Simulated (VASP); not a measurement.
# Li2Pd (P6/mmm) in VASP: notebook, part 2 of 2

VASP 6.6.1. Earlier steps stand in the parts before.

## (3) Single point, PBEsol

This run uses another cell than the first one, of 13.32 Å³/atom.

The input, INCAR:

```
SYSTEM = Li2Pd
PREC = Accurate ; ENCUT = 520
EDIFF = 1E-6 ; ISMEAR = 1
SIGMA = 0.3 ; LREAL = .False.
LASPH = .True. ; NELM = 80
ALGO = Normal ; ISIF = 2
LWAVE = .False. ; LCHARG = .True.
GGA = PS ; LELF = .True.
LVHAR = .True. ; NBANDS = 15
```

The input, KPOINTS:

```
regular mesh
0
Gamma
  6 6 8
  0 0 0
```

The input, POSCAR:

```
Li2Pd
1.0
    4.1504268511      0.0000000000      0.0000000000
   -2.0752134255      3.5943748391      0.0000000000
    0.0000000000      0.0000000000      2.6778215875
Li Pd
2 1
Direct
    0.3333333333      0.6666666667      0.5000000000
    0.6666666667      0.3333333333      0.5000000000
    0.0000000000      0.0000000000      0.0000000000
```

Potentials or basis: VASP PAW PBE potentials, release 64 (Li_sv, Pd).

The run is started by

```bash
> cat potpaw_PBE.64/Li_sv/POTCAR potpaw_PBE.64/Pd/POTCAR > POTCAR
> mpirun -np 1 vasp_std > vasp.out
```

OUTCAR:

```text
SYSTEM = Li2Pd
   PREC = Accurate
   ENCUT = 520
   EDIFF = 1E-6
   ISMEAR = 1
   LREAL = .False.
   LASPH = .True.
   NELM = 80
   ISIF = 2
   GGA = PS

 ion  position               nearest neighbor table
   1  0.333  0.667  0.500-   2 2.40   2 2.40   2 2.40   3 2.74   3 2.74   3 2.74   3 2.74   3 2.74
                             3 2.74
   2  0.667  0.333  0.500-   1 2.40   1 2.40   1 2.40   3 2.74   3 2.74   3 2.74   3 2.74   3 2.74
                             3 2.74
   3  0.000  0.000  0.000-   1 2.74   1 2.74   2 2.74   2 2.74   1 2.74   2 2.74   1 2.74   2 2.74
                             2 2.74   2 2.74   1 2.74   1 2.74

  LATTYP: Found a hexagonal cell.
 ALAT       =     4.1504268511
 C/A-ratio  =     0.6451918522

  Lattice vectors:

 A1 = (   4.1504268511,   0.0000000000,   0.0000000000)
 A2 = (  -2.0752134255,   3.5943748391,   0.0000000000)
 A3 = (   0.0000000000,   0.0000000000,   2.6778215875)

Analysis of symmetry for initial positions (statically):
=====================================================================
 Subroutine PRICEL returns:
 Original cell was already a primitive cell.

 Routine SETGRP: Setting up the symmetry group for a
 hexagonal supercell.

[... 179 lines left out ...]
      2     -40.1664      2.00000
      3      -0.4665      2.00000
      4       1.0350      2.00000
      5       1.7549      2.00000
      6       1.7549      2.00000
      7       3.7772      2.00014
      8       3.7772      2.00014
      9       9.1304     -0.00000
     10       9.1304     -0.00000
     11      10.5841     -0.00000
     12      10.5841     -0.00000
     13      14.2249      0.00000
     14      15.6844      0.00000
[... 401 lines left out ...]
      2     -40.1696      2.00000
      3       1.4288      2.00000
      4       1.6042      2.00000
      5       2.0310      2.00000
      6       2.8201      2.00000
      7       2.8320      2.00000
      8       4.2108      2.04544
      9       6.8293     -0.00000
     10      10.1632     -0.00000
     11      10.3060     -0.00000
     12      12.5441      0.00000
     13      13.5370      0.00000
     14      14.9633      0.00000
     15      16.8665      0.00000

 [... further k-points ...]
[... 5 lines left out ...]
  --------------------------------------------------------------------------------------
  -------------------------------------------------------------------------------------
  Total        0.1047750      0.1047750      0.3735440      0.0000000      0.0000000      0.0000000
  in kB        4.2021405      4.2021399     14.9814769      0.0000000      0.0000000      0.0000000
  external PRESSURE =       7.7952524 kB  Pullay stress =       0.0000000 kB

 VOLUME and BASIS-vectors are now :
 -----------------------------------------------------------------------------
  energy-cutoff  :      520.00
  volume of cell :       39.95
      direct lattice vectors                 reciprocal lattice vectors
     4.150426851  0.000000000  0.000000000     0.240939073  0.139106249  0.000000000
    -2.075213425  3.594374839  0.000000000     0.000000000  0.278212497  0.000000000
     0.000000000  0.000000000  2.677821587     0.000000000  0.000000000  0.373437874

 POSITION                                       TOTAL-FORCE (eV/Angst)
 -----------------------------------------------------------------------------------
     -0.00000      2.39625      1.33891        -0.000000      0.000000      0.000000
      2.07521      1.19812      1.33891        -0.000000      0.000000     -0.000000
      0.00000      0.00000      0.00000         0.000000      0.000000      0.000000
 -----------------------------------------------------------------------------------
    total drift:                                0.000000     -0.000000     -0.000000

  FREE ENERGIE OF THE ION-ELECTRON SYSTEM (eV)
  ---------------------------------------------------
  free  energy   TOTEN  =       -10.8819133020 eV

  energy  without entropy=      -10.8756355489  energy(sigma->0) =      -10.87982072
```

OSZICAR:

```text
N       E                     dE             d eps       ncg     rms          rms(c)
DAV:   1     0.792958396182E+02    0.79296E+02   -0.72484E+03  1050   0.111E+03
DAV:   2    -0.399880549566E+01   -0.83295E+02   -0.75643E+02  1246   0.247E+02
DAV:   3    -0.112565704000E+02   -0.72578E+01   -0.71034E+01  1964   0.491E+01
DAV:   4    -0.113492818272E+02   -0.92711E-01   -0.92629E-01  1219   0.772E+00
DAV:   5    -0.113508437008E+02   -0.15619E-02   -0.15618E-02  1513   0.744E-01    0.591E+00
DAV:   6    -0.110664902200E+02    0.28435E+00   -0.18458E+00  1148   0.142E+01    0.228E+00
DAV:   7    -0.108942970810E+02    0.17219E+00   -0.32174E-01  1134   0.583E+00    0.777E-01
DAV:   8    -0.108829292642E+02    0.11368E-01   -0.18414E-02  1511   0.877E-01    0.332E-01
DAV:   9    -0.108818395756E+02    0.10897E-02   -0.57293E-03  1380   0.683E-01    0.817E-02
DAV:  10    -0.108819174704E+02   -0.77895E-04   -0.19588E-04  1264   0.124E-01    0.210E-02
DAV:  11    -0.108819137613E+02    0.37091E-05   -0.32309E-05  1450   0.553E-02    0.454E-03
DAV:  12    -0.108819133020E+02    0.45926E-06   -0.73527E-07  1074   0.943E-03
   1 F= -.10881913E+02 E0= -.10879821E+02  d E =-.627775E-02
```

stdout:

```text
POSCAR found type information on POSCAR LiPd
 POSCAR found :  2 types and       3 ions
 scaLAPACK will be used
 -----------------------------------------------------------------------------
|                                                                             |
|                                                                             |
|     You enforced a specific xc type in the INCAR file but a different       |
|     I HOPE YOU KNOW WHAT YOU ARE DOING!                                     |
|                                                                             |
 -----------------------------------------------------------------------------

 LDA part: xc-table for (Slater+PW92), standard interpolation
 POSCAR, INCAR and KPOINTS ok, starting setup
 FFT: planning ... GRIDC
 FFT: planning ... GRID_SOFT
 FFT: planning ... GRID
 WAVECAR not read
 entering main loop
```

Run time: 26 s. Hardware: 1 thread of Intel Xeon 8259CL, shared host; peak memory 0.16 GiB.

Results:

| Property | Result |
| --- | --- |
| Free energy | -10.8819 eV |
| Band gap on the k mesh | zero (bands 8 and 9 overlap by 2.51 eV) |

Levels at points of the mesh, in eV from the Fermi level:
| k point | band 5 | band 6 | band 7 | band 8 | band 9 | band 10 | band 11 | band 12 |
| --- | --- | --- | --- | --- | --- | --- | --- | --- |
| (0.00, 0.00, 0.00) | -2.94 | -2.94 | -0.92 | -0.92 | 4.44 | 4.44 | 5.89 | 5.89 |
| (0.50, 0.00, 0.00) | -2.11 | -1.70 | -1.60 | -1.01 | -0.94 | 0.94 | 7.53 | 12.94 |
| (0.00, 0.00, 0.50) | -3.16 | -2.05 | -2.05 | 0.93 | 2.04 | 6.85 | 6.85 | 7.66 |
| (0.50, 0.00, 0.50) | -2.52 | -1.68 | -0.96 | 0.77 | 1.49 | 4.18 | 7.24 | 7.42 |

Caveat: the cutoff is under 1.25 times the usual one of these potentials, so pressure, stress and relaxed cells hold a basis-set (Pulay) error; so wide a smearing shifts energies and pressures; the PAW data sets were made with another functional, which shifts forces and pressure a little.

## (4) Single point, PBEsol

This run uses another cell than the first one, of 14.02 Å³/atom.

The input, INCAR:

```
SYSTEM = Li2Pd
  PREC = Accurate
  ENCUT = 520
  EDIFF = 1E-7
  ISMEAR = 1
  SIGMA = 0.3
  LREAL = .False.
  LASPH = .True.
  NELM = 100
  ALGO = Normal
  ISIF = 2
  LWAVE = .False.
  LCHARG = .False.
  GGA = PS
  NBANDS = 15
```

KPOINTS is that of step 3.

The input, POSCAR:

```
Li2Pd
1.0
    4.2220000000      0.0000000000      0.0000000000
   -2.1110000000      3.6563590000      0.0000000000
    0.0000000000      0.0000000000      2.7240000000
Li Pd
2 1
Direct
    0.3333333333      0.6666666667      0.5000000000
    0.6666666667      0.3333333333      0.5000000000
    0.0000000000      0.0000000000      0.0000000000
```

The run is started by

```bash
> cat potpaw_PBE.64/Li_sv/POTCAR potpaw_PBE.64/Pd/POTCAR > POTCAR
> mpirun -np 1 vasp_std > vasp.out
```

Wall time 28 s (1 thread of Intel Xeon 8259CL, shared host); peak memory 0.16 GiB.

It converged, with:

```
Free energy            : -10.8755 eV
Band gap on the k mesh : zero (bands 8 and 9 overlap by 2.48 eV)
```

Levels at points of the mesh, in eV from the Fermi level:
```tsv
k point	band 6	band 7	band 8	band 9	band 10	band 11
(0.00, 0.00, 0.00)	-2.77	-0.90	-0.90	4.33	4.33	5.69
(0.50, 0.00, 0.00)	-1.63	-1.55	-0.99	-0.92	0.98	7.17
(0.00, 0.00, 0.50)	-1.94	-1.94	0.87	1.89	6.72	6.72
(0.50, 0.00, 0.50)	-1.61	-0.94	0.82	1.47	3.97	6.90
```

Caveat: the cutoff is under 1.25 times the usual one of these potentials, so pressure, stress and relaxed cells hold a basis-set (Pulay) error; so wide a smearing shifts energies and pressures; the PAW data sets were made with another functional, which shifts forces and pressure a little.

## (5) Summary

| cell | gap on the mesh (eV) |
| --- | --- |
| a = 4.114, b = 4.114, c = 2.654 Å, angles 90.0, 90.0, 120.0°, 3 atoms | none |
| a = 4.150, b = 4.150, c = 2.678 Å, angles 90.0, 90.0, 120.0°, 3 atoms | none |
| a = 4.222, b = 4.222, c = 2.724 Å, angles 90.0, 90.0, 120.0°, 3 atoms | none |

Alike in all rows: task single point; level PBEsol; potentials or basis VASP PAW PBE potentials, release 64 (Li_sv, Pd); no spin polarisation; k mesh 6 × 6 × 8; cutoff (eV) 520; smearing methfessel-paxton 0.3 eV.

Caveats: the cutoff is under 1.25 times the usual one of these potentials, so pressure, stress and relaxed cells hold a basis-set (Pulay) error; so wide a smearing shifts energies and pressures; the PAW data sets were made with another functional, which shifts forces and pressure a little.

Absolute energies hang on the potentials; compare differences alone.
